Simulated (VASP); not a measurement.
# Which native defect does DyMg3 form most easily?, part 2 of 2

Aim: formation energies of the vacancies and antisites of DyMg3, in the two limits of its composition. The start is a cell from a database of measured crystal structures.

VASP 6.6.1, plane waves and PAW; the level of theory is named at each step.

Still holding for the runs below: The data set Dy_3 holds the 4f electrons frozen in the core, so no f bands or f moments appear.

So far, formation energy of the neutral defect (eV): step 7 (this defect's formation energies, 31 atoms, defect vacancy …) 1.26.

## 8. The defect cell, 31 atoms, defect Dy vacancy

This step: PBEsol, 4f electrons in the core; plane waves and PAW (Dy_3, Mg) (VASP 6.6.1).

System of this step: Dy7Mg24. The cell holds 31 atoms: 7 Dy and 24 Mg. Cell: a = 10.249 Å, b = 10.249 Å, c = 10.249 Å, α = 60.0°, β = 60.0°, γ = 60.0°. It derives from DyMg3. Nearest the centre at fractional (0.000, 0.000, 0.000): Mg15 at 3.14 Å, Mg14 at 3.14 Å, Mg13 at 3.14 Å, Mg11 at 3.14 Å, Mg16 at 3.14 Å, Mg20 at 3.14 Å, Mg18 at 3.14 Å, Mg17 at 3.14 Å.

INCAR

```
SYSTEM = Dy7Mg24
PREC = Normal
ENCUT = 300
EDIFF = 1E-05
NELM = 120
ISMEAR = 1
SIGMA = 0.2
LREAL = Auto
ALGO = Fast
GGA = PS
LORBIT = 11
LWAVE = .FALSE.
LCHARG = .TRUE.
KPAR = 4
NCORE = 2
IBRION = 2
NSW = 50
ISIF = 2
EDIFFG = -0.03
POTIM = 0.4
MAXMIX = 40
ISYM = 2
```

POSCAR

```
Dy7Mg24
1.0
    0.0000000000      7.2468013818      7.2468013818
    7.2468013818      0.0000000000      7.2468013818
    7.2468013818      7.2468013818      0.0000000000
Dy Mg
7 24
Direct
    0.0000000000      0.0000000000      0.5000000000
    0.0000000000      0.5000000000      0.0000000000
    0.0000000000      0.5000000000      0.5000000000
    0.5000000000      0.0000000000      0.0000000000
    0.5000000000      0.0000000000      0.5000000000
    0.5000000000      0.5000000000      0.0000000000
    0.5000000000      0.5000000000      0.5000000000
    0.3750000000      0.3750000000      0.3750000000
    0.3750000000      0.3750000000      0.8750000000
    0.3750000000      0.8750000000      0.3750000000
    0.3750000000      0.8750000000      0.8750000000
    0.8750000000      0.3750000000      0.3750000000
    0.8750000000      0.3750000000      0.8750000000
    0.8750000000      0.8750000000      0.3750000000
    0.8750000000      0.8750000000      0.8750000000
    0.1250000000      0.1250000000      0.1250000000
    0.1250000000      0.1250000000      0.6250000000
    0.1250000000      0.6250000000      0.1250000000
    0.1250000000      0.6250000000      0.6250000000
    0.6250000000      0.1250000000      0.1250000000
    0.6250000000      0.1250000000      0.6250000000
    0.6250000000      0.6250000000      0.1250000000
    0.6250000000      0.6250000000      0.6250000000
    0.2500000000      0.2500000000      0.2500000000
    0.2500000000      0.2500000000      0.7500000000
    0.2500000000      0.7500000000      0.2500000000
    0.2500000000      0.7500000000      0.7500000000
    0.7500000000      0.2500000000      0.2500000000
    0.7500000000      0.2500000000      0.7500000000
    0.7500000000      0.7500000000      0.2500000000
    0.7500000000      0.7500000000      0.7500000000
```

KPOINTS

```
Automatic mesh
0
Gamma
3 3 3
0 0 0
```

PAW data sets: Dy_3 and Mg (PBE family, release 64).

Launch:

```sh
$ mpirun -np 8 vasp_std
```

Elapsed: 90 s, on 8 MPI ranks of AMD EPYC 7R43, shared host; peak memory 2.1 GiB.

Step by step:

| step | energy less that of the first step (eV) | largest force (eV/Å) |
| --- | --- | --- |
| 1 | 0.0000 | 0.4207 |
| 2 | -0.0614 | 0.3935 |
| 3 | -0.2193 | 0.3066 |
| 4 | -0.4164 | 0.1354 |
| 5 | -0.3048 | 0.2214 |
| 6 | -0.4563 | 0.0853 |
| 7 | -0.4564 | 0.0883 |
| 8 | -0.4633 | 0.0403 |
| 9 | -0.4649 | 0.0131 |

The atoms that moved most (Å):

| atom | dx | dy | dz | length |
| --- | --- | --- | --- | --- |
| Mg13 | -0.138 | 0.138 | -0.138 | 0.239 |
| Mg14 | -0.138 | -0.138 | 0.138 | 0.239 |
| Mg11 | 0.138 | -0.138 | -0.138 | 0.239 |
| Mg17 | 0.138 | 0.138 | -0.138 | 0.239 |
| Mg18 | 0.138 | -0.138 | 0.138 | 0.239 |
| Mg20 | -0.138 | 0.138 | 0.138 | 0.239 |
| Mg15 | 0.138 | 0.138 | 0.138 | 0.239 |
| Mg16 | -0.138 | -0.138 | -0.138 | 0.239 |

Final coordinates:

```xyz
31
Lattice="0.0000 7.2468 7.2468 7.2468 0.0000 7.2468 7.2468 7.2468 0.0000" Properties=species:S:1:pos:R:3 pbc="T T T"
Dy    3.6234    3.6234    0.0000
Dy    3.6234    0.0000    3.6234
Dy    7.2468    3.6234    3.6234
Dy    0.0000    3.6234    3.6234
Dy    3.6234    7.2468    3.6234
Dy    3.6234    3.6234    7.2468
Dy    7.2468    7.2468    7.2468
Mg    5.4364    5.4364    5.4364
Mg    9.0572    9.0572    5.4364
Mg    9.0572    5.4364    9.0572
Mg   12.8199    8.9205    8.9205
Mg    5.4364    9.0572    9.0572
Mg    8.9205   12.8199    8.9205
Mg    8.9205    8.9205   12.8199
Mg   12.8199   12.8199   12.8199
Mg    1.6737    1.6737    1.6737
Mg    5.5731    5.5731    1.6737
Mg    5.5731    1.6737    5.5731
Mg    9.0572    5.4364    5.4364
Mg    1.6737    5.5731    5.5731
Mg    5.4364    9.0572    5.4364
Mg    5.4364    5.4364    9.0572
Mg    9.0572    9.0572    9.0572
Mg    3.6234    3.6234    3.6234
Mg    7.2468    7.2468    3.7210
Mg    7.2468    3.7210    7.2468
Mg   10.7726    7.2468    7.2468
Mg    3.7210    7.2468    7.2468
Mg    7.2468   10.7726    7.2468
Mg    7.2468    7.2468   10.7726
Mg   10.8702   10.8702   10.8702
```

Numbers from this step:

```yaml
electronic_cycles: 64
electrons: 111
free_energy_toten: -77.8605 eV
energy_at_zero_smearing: -77.8549 eV
fermi_energy: 2.583 eV
```

Valence density in the ac plane at fractional y = 0.000, through the centre, with atoms of Dy within 0.45 Å of it. It is the smooth field of the valence electrons, not physical close to the nuclei.

Ten steps, logarithmic in the rise over the least value, from '0' (0.0 e/Å³) to '9' (2.6 e/Å³), each cell a mean:
```
00001223333468999753333221100
00001122333346888753333322110
10011122233333466543333322211
11111222223332333333233322222
22222222333332223332223333322
22222223333332223333322333333
33322233333332223333332223333
33332333333333223333333223333
33333333333444433333333333444
64333333334577754333333334677
97533233234689986433333335799
99753222223589998633222234799
99863322223468999753222223579
88864333333346888753333333357
56653333333333466543333333334
33333333333333333333333333333
33333223333333223333333322333
33333322333333223333333222223
23333332223333223333332222222
22222333223333323333222221112
12222233333444433333222211111
01122233334577754333322211000
00112233334689986433332211000
00011223333589998643332211000
```
Columns run along a (10.2 Å), rows up along c (10.2 Å). Atoms in or near the plane, at fractional coordinates: Dy at (0.00, 0.50), Dy at (0.50, 0.00), Dy at (0.50, 0.50).

The run ended after 9 ionic steps, 0.465 eV below its first step, once the forces on the free atoms met EDIFFG = -0.03.

The 8 first neighbours (Mg) lie 3.14 Å from the site in the perfect crystal and 2.90 Å on average after the relaxation (-7.6 %).

## 9. Energies of this defect, 31 atoms, defect vacancy, element Dy

This step: point defect, PBEsol; plane waves and PAW (VASP 6.6.1).

This step runs nothing: it gathers the runs above.

Numbers from this step:

```
formation energy of the neutral defect : 0.6788 eV
```

Formation energy:

| formation energy (eV) | largest move (Å) |
| --- | --- |
| 0.6788 | 0.2391 |

E_f is E(defect cell) less E(perfect cell), corrected for the atoms exchanged with their references.

References, in eV an atom: Dy -4.968 (crystal P6_3/mmc) and Mg -1.721 (crystal P6_3/mmc). They were run at the supercell's cutoff and functional, without U, and count each element from its own phase.

## 10. Relaxing the defect, 32 atoms, defect Mg on the Dy site

This step: PBEsol, 4f electrons in the core; plane waves and PAW (Mg, Dy_3) (VASP 6.6.1).

System of this step: Dy7Mg25. The cell holds 32 atoms: 25 Mg and 7 Dy. Its edges and angles: a = 10.249 Å, b = 10.249 Å, c = 10.249 Å, α = 60.0°, β = 60.0°, γ = 60.0°. It derives from DyMg3. Nearest the centre at fractional (0.000, 0.000, 0.000): Mg1 at 0.00 Å, Mg9 at 3.14 Å, Mg8 at 3.14 Å, Mg5 at 3.14 Å, Mg12 at 3.14 Å, Mg11 at 3.14 Å, Mg10 at 3.14 Å, Mg7 at 3.14 Å.

Changes to INCAR since step 8:

```diff
@@ -1,2 +1,2 @@
-SYSTEM = Dy7Mg24
+SYSTEM = Dy7Mg25
 PREC = Normal
```

Changes to POSCAR since step 8:

```diff
@@ -1,2 +1,2 @@
-Dy7Mg24
+Dy7Mg25
 1.0
@@ -5,12 +5,6 @@
     7.2468013818      7.2468013818      0.0000000000
-Dy Mg
-7 24
+Mg Dy
+25 7
 Direct
-    0.0000000000      0.0000000000      0.5000000000
-    0.0000000000      0.5000000000      0.0000000000
-    0.0000000000      0.5000000000      0.5000000000
-    0.5000000000      0.0000000000      0.0000000000
-    0.5000000000      0.0000000000      0.5000000000
-    0.5000000000      0.5000000000      0.0000000000
-    0.5000000000      0.5000000000      0.5000000000
+    0.0000000000      0.0000000000      0.0000000000
     0.3750000000      0.3750000000      0.3750000000
@@ -39 +33,8 @@
     0.7500000000      0.7500000000      0.7500000000
+    0.0000000000      0.0000000000      0.5000000000
+    0.0000000000      0.5000000000      0.0000000000
+    0.0000000000      0.5000000000      0.5000000000
+    0.5000000000      0.0000000000      0.0000000000
+    0.5000000000      0.0000000000      0.5000000000
+    0.5000000000      0.5000000000      0.0000000000
+    0.5000000000      0.5000000000      0.5000000000
```

KPOINTS is that of step 8.

The projector-augmented-wave data sets are Mg and Dy_3 (PBE family, release 64).

Launch:

```sh
$ mpirun -np 8 vasp_std
```

The job ended after 59 s (8 MPI ranks; peak memory 2 GiB).

Relaxation path:

| step | energy less that of the first step (eV) | largest force (eV/Å) |
| --- | --- | --- |
| 1 | 0.0000 | 0.2652 |
| 2 | -0.0233 | 0.2404 |
| 3 | -0.0789 | 0.1590 |
| 4 | -0.1243 | 0.0425 |
| 5 | -0.1259 | 0.0290 |

The atoms that moved most (Å):

| atom | dx | dy | dz | length |
| --- | --- | --- | --- | --- |
| Mg11 | 0.059 | 0.059 | -0.059 | 0.102 |
| Mg14 | -0.059 | 0.059 | 0.059 | 0.102 |
| Mg12 | 0.059 | -0.059 | 0.059 | 0.102 |
| Mg7 | -0.059 | 0.059 | -0.059 | 0.102 |
| Mg5 | 0.059 | -0.059 | -0.059 | 0.102 |
| Mg8 | -0.059 | -0.059 | 0.059 | 0.102 |
| Mg10 | -0.059 | -0.059 | -0.059 | 0.102 |
| Mg9 | 0.059 | 0.059 | 0.059 | 0.102 |

Final coordinates:

```cif
data_structure
_symmetry_space_group_name_H-M 'P 1'
_symmetry_Int_Tables_number 1
_cell_length_a 10.2485
_cell_length_b 10.2485
_cell_length_c 10.2485
_cell_angle_alpha 60.000
_cell_angle_beta 60.000
_cell_angle_gamma 60.000
_cell_volume 761.15
loop_
_atom_site_label
_atom_site_type_symbol
_atom_site_fract_x
_atom_site_fract_y
_atom_site_fract_z
_atom_site_occupancy
Mg1 Mg 0.00000 0.00000 0.00000 1
Mg2 Mg 0.37549 0.37549 0.37549 1
Mg3 Mg 0.37549 0.37549 0.87352 1
Mg4 Mg 0.37549 0.87352 0.37549 1
Mg5 Mg 0.36277 0.87908 0.87908 1
Mg6 Mg 0.87352 0.37549 0.37549 1
Mg7 Mg 0.87908 0.36277 0.87908 1
Mg8 Mg 0.87908 0.87908 0.36277 1
Mg9 Mg 0.87908 0.87908 0.87908 1
Mg10 Mg 0.12092 0.12092 0.12092 1
Mg11 Mg 0.12092 0.12092 0.63723 1
Mg12 Mg 0.12092 0.63723 0.12092 1
Mg13 Mg 0.12648 0.62451 0.62451 1
Mg14 Mg 0.63723 0.12092 0.12092 1
Mg15 Mg 0.62451 0.12648 0.62451 1
Mg16 Mg 0.62451 0.62451 0.12648 1
Mg17 Mg 0.62451 0.62451 0.62451 1
Mg18 Mg 0.25000 0.25000 0.25000 1
Mg19 Mg 0.25288 0.25288 0.74712 1
Mg20 Mg 0.25288 0.74712 0.25288 1
Mg21 Mg 0.25288 0.74712 0.74712 1
Mg22 Mg 0.74712 0.25288 0.25288 1
Mg23 Mg 0.74712 0.25288 0.74712 1
Mg24 Mg 0.74712 0.74712 0.25288 1
Mg25 Mg 0.75000 0.75000 0.75000 1
Dy26 Dy 0.00000 0.00000 0.50000 1
Dy27 Dy 0.00000 0.50000 0.00000 1
Dy28 Dy 0.00000 0.50000 0.50000 1
Dy29 Dy 0.50000 0.00000 0.00000 1
Dy30 Dy 0.50000 0.00000 0.50000 1
Dy31 Dy 0.50000 0.50000 0.00000 1
Dy32 Dy 0.50000 0.50000 0.50000 1
```

The run ended after 5 ionic steps, 0.126 eV below its first step, once the forces on the free atoms met EDIFFG = -0.03.

The 8 first neighbours (Mg) lie 3.14 Å from the site in the perfect crystal and 3.04 Å on average after the relaxation (-3.3 %).

## 11. Energies of this defect, 32 atoms, defect substitution, element Dy

This step: point defect, PBEsol; plane waves and PAW (VASP 6.6.1).

This step runs nothing: it gathers the runs above.

The formation energy is the energy of the relaxed defect cell less that of the perfect cell, with each removed atom booked to its reference and each added atom taken from it.

References, in eV an atom: Dy -4.968 (crystal P6_3/mmc) and Mg -1.721 (crystal P6_3/mmc). They were run at the supercell's cutoff and functional, without U, and count each element from its own phase.

## 12. Relaxing the defect, 32 atoms, defect Dy on the Mg site

This step: PBEsol, 4f electrons in the core; plane waves and PAW (Dy_3, Mg) (VASP 6.6.1).

System of this step: Dy9Mg23. The cell holds 32 atoms: 9 Dy and 23 Mg. Its edges and angles: a = 10.249 Å, b = 10.249 Å, c = 10.249 Å, α = 60.0°, β = 60.0°, γ = 60.0°. It derives from DyMg3. Nearest the centre at fractional (0.375, 0.375, 0.375): Dy9 at 0.00 Å, Dy4 at 3.14 Å, Dy7 at 3.14 Å, Dy6 at 3.14 Å, Mg29 at 3.14 Å, Mg25 at 3.14 Å, Mg27 at 3.14 Å, Dy8 at 3.14 Å.

Changes to INCAR since step 10:

```diff
@@ -1,2 +1,2 @@
-SYSTEM = Dy7Mg25
+SYSTEM = Dy9Mg23
 PREC = Normal
```

Changes to POSCAR since step 10:

```diff
@@ -1,2 +1,2 @@
-Dy7Mg25
+Dy9Mg23
 1.0
@@ -5,6 +5,13 @@
     7.2468013818      7.2468013818      0.0000000000
-Mg Dy
-25 7
+Dy Mg
+9 23
 Direct
     0.0000000000      0.0000000000      0.0000000000
+    0.0000000000      0.0000000000      0.5000000000
+    0.0000000000      0.5000000000      0.0000000000
+    0.0000000000      0.5000000000      0.5000000000
+    0.5000000000      0.0000000000      0.0000000000
+    0.5000000000      0.0000000000      0.5000000000
+    0.5000000000      0.5000000000      0.0000000000
+    0.5000000000      0.5000000000      0.5000000000
     0.3750000000      0.3750000000      0.3750000000
@@ -33,8 +40 @@
     0.7500000000      0.7500000000      0.7500000000
-    0.0000000000      0.0000000000      0.5000000000
-    0.0000000000      0.5000000000      0.0000000000
-    0.0000000000      0.5000000000      0.5000000000
-    0.5000000000      0.0000000000      0.0000000000
-    0.5000000000      0.0000000000      0.5000000000
-    0.5000000000      0.5000000000      0.0000000000
-    0.5000000000      0.5000000000      0.5000000000
```

KPOINTS is that of step 10.

Potentials, in the order of the species: Dy_3 and Mg (PBE family, release 64).

Launch:

```sh
$ mpirun -np 8 vasp_std
```

It took 2.1 min on 8 MPI ranks; peak memory 2.1 GiB; 17 min of CPU time.

The steps of the relaxation:

| step | energy less that of the first step (eV) | largest force (eV/Å) |
| --- | --- | --- |
| 1 | 0.0000 | 0.2461 |
| 2 | -0.0144 | 0.2111 |
| 3 | -0.0459 | 0.0973 |
| 4 | -0.0562 | 0.1210 |
| 5 | -0.0604 | 0.0724 |
| 6 | -0.0641 | 0.0439 |
| 7 | -0.0672 | 0.0312 |
| 8 | -0.0672 | 0.0333 |
| 9 | -0.0672 | 0.0327 |
| 10 | -0.0681 | 0.0203 |

The atoms that moved most (Å):

| atom | dx | dy | dz | length |
| --- | --- | --- | --- | --- |
| Mg29 | -0.039 | 0.039 | 0.039 | 0.068 |
| Mg26 | 0.039 | 0.039 | -0.039 | 0.068 |
| Mg27 | 0.039 | -0.039 | 0.039 | 0.068 |
| Mg25 | -0.039 | -0.039 | -0.039 | 0.068 |
| Dy4 | 0.037 | -0.037 | -0.037 | 0.064 |
| Dy8 | 0.037 | 0.037 | 0.037 | 0.064 |
| Dy7 | -0.037 | -0.037 | 0.037 | 0.064 |
| Dy6 | -0.037 | 0.037 | -0.037 | 0.064 |

The relaxed structure:

```xyz
32
Lattice="0.0000 7.2468 7.2468 7.2468 0.0000 7.2468 7.2468 7.2468 0.0000" Properties=species:S:1:pos:R:3 pbc="T T T"
Dy   -0.0067   -0.0067   -0.0067
Dy    3.6301    3.6301   -0.0067
Dy    3.6301   -0.0067    3.6301
Dy    7.2835    3.5867    3.5867
Dy   -0.0067    3.6301    3.6301
Dy    3.5867    7.2835    3.5867
Dy    3.5867    3.5867    7.2835
Dy    7.2835    7.2835    7.2835
Dy    5.4351    5.4351    5.4351
Mg    9.0585    9.0585    5.4292
Mg    9.0585    5.4292    9.0585
Mg   12.6878    9.0585    9.0585
Mg    5.4292    9.0585    9.0585
Mg    9.0585   12.6878    9.0585
Mg    9.0585    9.0585   12.6878
Mg   12.6819   12.6819   12.6819
Mg    1.8117    1.8117    1.8117
Mg    5.4351    5.4351    1.8595
Mg    5.4351    1.8595    5.4351
Mg    9.0107    5.4351    5.4351
Mg    1.8595    5.4351    5.4351
Mg    5.4351    9.0107    5.4351
Mg    5.4351    5.4351    9.0107
Mg    9.0585    9.0585    9.0585
Mg    3.5840    3.5840    3.5840
Mg    7.2862    7.2862    3.5840
Mg    7.2862    3.5840    7.2862
Mg   10.8807    7.2363    7.2363
Mg    3.5840    7.2862    7.2862
Mg    7.2363   10.8807    7.2363
Mg    7.2363    7.2363   10.8807
Mg   10.8807   10.8807   10.8807
```

The run ended after 10 ionic steps, 0.068 eV below its first step, once the forces on the free atoms met EDIFFG = -0.03.

The 8 first neighbours (Dy and Mg) lie 3.14 Å from the site in the perfect crystal and 3.20 Å on average after the relaxation (+2.1 %).

## 13. Energies of this defect, 32 atoms, defect substitution, element Mg

This step: point defect, PBEsol; plane waves and PAW (VASP 6.6.1).

This step runs nothing: it gathers the runs above.

Formation energy:

| formation energy (eV) | largest move (Å) |
| --- | --- |
| 0.8591 | 0.06829 |

E_f is E(defect cell) less E(perfect cell), corrected for the atoms exchanged with their references.

References, in eV an atom: Dy -4.968 (crystal P6_3/mmc) and Mg -1.721 (crystal P6_3/mmc). They were run at the supercell's cutoff and functional, without U, and count each element from its own phase.

## 14. Relaxing the defect, 33 atoms, defect interstitial Mg

This step: PBEsol, 4f electrons in the core; plane waves and PAW (Dy_3, Mg) (VASP 6.6.1).

System of this step: Dy8Mg25. The cell holds 33 atoms: 8 Dy and 25 Mg. Its edges and angles: a = 10.249 Å, b = 10.249 Å, c = 10.249 Å, α = 60.0°, β = 60.0°, γ = 60.0°. It derives from DyMg3. Nearest the centre at fractional (0.042, 0.208, 0.292): Mg33 at 0.00 Å, Mg13 at 1.91 Å, Mg17 at 1.91 Å, Mg25 at 2.18 Å, Dy2 at 2.18 Å, Dy3 at 3.02 Å, Mg29 at 3.02 Å, Mg18 at 3.52 Å.

Changes to INCAR since step 12:

```diff
@@ -1,2 +1,2 @@
-SYSTEM = Dy9Mg23
+SYSTEM = Dy8Mg25
 PREC = Normal
```

Changes to POSCAR since step 12:

```diff
@@ -1,2 +1,2 @@
-Dy9Mg23
+Dy8Mg25
 1.0
@@ -6,3 +6,3 @@
 Dy Mg
-9 23
+8 25
 Direct
@@ -40 +40,2 @@
     0.7500000000      0.7500000000      0.7500000000
+    0.0416666700      0.2083333300      0.2916666700
```

KPOINTS is that of step 12.

Launch:

```sh
$ mpirun -np 8 vasp_std
```

Wall time 14 min (8 MPI ranks); peak memory 2.4 GiB.

The run keeps the 2 symmetry operations of its start, so it cannot find a distortion of lower symmetry.

The run ended after 34 ionic steps, 7.311 eV below its first step, once the forces on the free atoms met EDIFFG = -0.03.

After the relaxation Mg has moved 0.92 Å from its start, and its nearest atoms are 3 Mg at 2.48 to 2.66 Å.

## 15. Energies of this defect, 33 atoms, defect interstitial

This step: point defect, PBEsol; plane waves and PAW (VASP 6.6.1).

No new run; the numbers come from the runs before.

E_f is E(defect cell) less E(perfect cell), corrected for the atoms exchanged with their references.

References, in eV an atom: Dy -4.968 (crystal P6_3/mmc) and Mg -1.721 (crystal P6_3/mmc). They were run at the supercell's cutoff and functional, without U, and count each element from its own phase.

## 16. All defects in both limits

This step: native point defects, PBEsol; plane waves and PAW (VASP 6.6.1).

No new run; the numbers come from the runs before.

Neutral cells; the limits come from the host's formation enthalpy alone. Formation energies:

| defect | charge | formation energy, Mg-rich (eV) | formation energy, Dy-rich (eV) |
| --- | --- | --- | --- |
| Mg vacancy | 0 | 1.255 | 1.153 |
| Dy vacancy | 0 | 0.372 | 0.679 |
| Mg on the Dy site | 0 | 0.238 | 0.648 |
| Dy on the Mg site | 0 | 1.166 | 0.757 |
| interstitial Mg | 0 | 2.302 | 2.405 |

## 17. Summary of results

| Item | Value |
| --- | --- |
| host formation enthalpy | -0.0768 eV/atom |

In the Mg-rich limit the cheapest defect is the Mg on the Dy site, at 0.24 eV. In the Dy-rich limit the cheapest defect is the Mg on the Dy site, at 0.65 eV, with the Dy vacancy only 0.03 eV above it. The supercell of 32 atoms is small. Potential shifts are not applied, only the charges listed were run, and a negative energy can also mean that the host's structure gives way. Each defect was run on one site, no other kinds were tried, and all belong to one structure, the phase of space group Fm-3m. The limits are set by the pure elements; where other compounds of the two lie between, the true range is narrower and the order of defects can differ.

[Lines on the potential files, build, host, timing and source positions are cut from VASP's logs without a mark.]

[Logs are printed without paths, hosts, clocks, repeated set-up lines and the standing remarks that a program may print on its own settings, such as how far it seeks lower states.]

[Hosts, paths, dates, database ids (printed as entryN), source tags and the programs' standing remarks are cut or masked in the printed files.]

[Runs that stopped without an error message from VASP are left out.]

[In band tables of VASP the shares of atoms and orbitals are scaled to a sum of 1 inside the atoms' spheres.]
